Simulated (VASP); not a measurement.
# GaSb: relaxed cell and band gap, by functional and dispersion

GaSb, F-43m (no. 216), 2 atoms in the cell.

| Functional | Dispersion | k mesh | Volume (Å³/atom) | Change from the starting volume (fraction) | Gap, path and mesh (eV) | Time (s) |
|---|---|---|---|---|---|---|
| PBE | none | 5 × 5 × 5 | 30.19 | 0.055 | 0.00 | 45 |
| BLYP | D3(BJ) | 5 × 5 × 5 | 29.06 | 0.015 | 0.00 | 69 |
| optB88-vdW | in the functional | 5 × 5 × 5 | 29.97 | 0.047 | 0.00 | 405 |
| PBE | TS | 5 × 5 × 5 | 29.04 | 0.014 | 0.00 | 48 |
| LDA | none | 6 × 6 × 6 | 27.73 | -0.031 | 0.10 | 114 |
| LDA (PW92) | none | 6 × 6 × 6 | 27.72 | -0.032 | 0.10 | 131 |
| LDA (VWN5) | none | 6 × 6 × 6 | 27.63 | -0.035 | 0.07 | 144 |
| LDA (Hedin-Lundqvist) | none | 6 × 6 × 6 | 27.76 | -0.030 | 0.09 | 173 |
| LDA (Wigner) | none | 6 × 6 × 6 | 28.76 | 0.005 | 0.00 | 156 |
| Slater exchange only | none | 6 × 6 × 6 | 29.79 | 0.041 | 0.00 | 134 |
| PBE exchange only | none | 6 × 6 × 6 | 36.50 | 0.275 | 0.00 | 231 |
| PBE | none | 6 × 6 × 6 | 30.08 | 0.051 | 0.00 | 135 |
| PBEsol | none | 6 × 6 × 6 | 28.62 | 0.000 | 0.00 | 128 |
| RPBE | none | 6 × 6 × 6 | 31.12 | 0.087 | 0.00 | 142 |
| revPBE | none | 6 × 6 × 6 | 30.83 | 0.077 | 0.00 | 154 |
| AM05 | none | 6 × 6 × 6 | 28.85 | 0.008 | 0.00 | 205 |
| PW91 | none | 6 × 6 × 6 | 30.04 | 0.049 | 0.00 | 202 |
| BLYP | none | 6 × 6 × 6 | 32.20 | 0.125 | 0.00 | 326 |
| optPBE exchange with PBE correlation | none | 6 × 6 × 6 | 29.68 | 0.037 | 0.00 | 130 |
| optB86b exchange with PBE correlation | none | 6 × 6 × 6 | 28.50 | -0.004 | 0.12 | 157 |
| PW86R exchange with PBE correlation | none | 6 × 6 × 6 | 31.60 | 0.104 | 0.00 | 188 |
| CX exchange with PBE correlation | none | 6 × 6 × 6 | 28.06 | -0.020 | 0.25 | 172 |

Limits: Spin-orbit coupling is left out, and with elements this heavy it changes the gap; rows 1, 2, 3, 4, 9, 10, 11, 12, 13, 14, 15, 16, 17, 18, 19, 21: A zero gap at this level doesn't show that the crystal is a metal.

## Input of the first row

INCAR.step1:
```
SYSTEM = GaSb
PREC = Accurate ; ENCUT = 600
EDIFF = 1E-7 ; ISMEAR = 0
SIGMA = 0.02 ; LREAL = .FALSE.
LASPH = .TRUE. ; GGA_COMPAT = .FALSE.
ALGO = Normal ; NELM = 150
ISIF = 3 ; LWAVE = .FALSE.
LCHARG = .FALSE. ; GGA = PE
IBRION = 2 ; EDIFFG = -0.002
NSW = 60 ; KPAR = 2
```

INCAR.step2, as INCAR.step1 but for:
```
- NSW = 60
+ NSW = 40
```

INCAR.step3, as INCAR.step2 but for:
```
- ISIF = 3
- IBRION = 2
- EDIFFG = -0.002
- NSW = 40
+ ISIF = 2
+ NBANDS = 16
```

KPOINTS:
```
k-points
0
Gamma
  5 5 5
```

KPOINTS_OPT:
```
path GXWKGLUWLK,UX
8
line-mode
reciprocal
 0.0000000000  0.0000000000  0.0000000000  G
 0.5000000000  0.0000000000  0.5000000000  X

 0.5000000000  0.0000000000  0.5000000000  X
 0.5000000000  0.2500000000  0.7500000000  W

 0.5000000000  0.2500000000  0.7500000000  W
 0.3750000000  0.3750000000  0.7500000000  K

 0.3750000000  0.3750000000  0.7500000000  K
 0.0000000000  0.0000000000  0.0000000000  G

 0.0000000000  0.0000000000  0.0000000000  G
 0.5000000000  0.5000000000  0.5000000000  L

 0.5000000000  0.5000000000  0.5000000000  L
 0.6250000000  0.2500000000  0.6250000000  U

 0.6250000000  0.2500000000  0.6250000000  U
 0.5000000000  0.2500000000  0.7500000000  W

 0.5000000000  0.2500000000  0.7500000000  W
 0.5000000000  0.5000000000  0.5000000000  L

 0.5000000000  0.5000000000  0.5000000000  L
 0.3750000000  0.3750000000  0.7500000000  K

 0.6250000000  0.2500000000  0.6250000000  U
 0.5000000000  0.0000000000  0.5000000000  X
```

POSCAR.step1:
```
GaSb
1.0
    0.0000000000      3.0590000000      3.0590000000
    3.0590000000      0.0000000000      3.0590000000
    3.0590000000      3.0590000000      0.0000000000
Sb Ga
1 1
Direct
    0.7500000000      0.7500000000      0.7500000000
    0.0000000000      0.0000000000      0.0000000000
```

Commands (each step's output is kept before the next begins):
```
cat potpaw_PBE.64/Sb/POTCAR potpaw_PBE.64/Ga_d/POTCAR > POTCAR
cp INCAR.step1 INCAR
cp POSCAR.step1 POSCAR
mpirun -np 2 vasp_std > vasp.out
cp CONTCAR POSCAR
rm WAVECAR CHG
cp INCAR.step2 INCAR
mpirun -np 2 vasp_std > vasp.out
cp CONTCAR POSCAR
rm WAVECAR CHG
cp INCAR.step3 INCAR
mpirun -np 2 vasp_std > vasp.out
```

Changes of the last row against the first:
```
(step 1)
- GGA = PE
- EDIFFG = -0.002
- KPAR = 2
+ GGA = CX
+ EDIFFG = -0.005
(step 2)
- GGA = PE
- EDIFFG = -0.002
- KPAR = 2
+ GGA = CX
+ EDIFFG = -0.005
(step 3)
- GGA = PE
- KPAR = 2
+ GGA = CX
```

VASP 6.6.1 took 45 s on 2 cores (Intel Xeon 6975P-C (Granite Rapids)), a shared host.
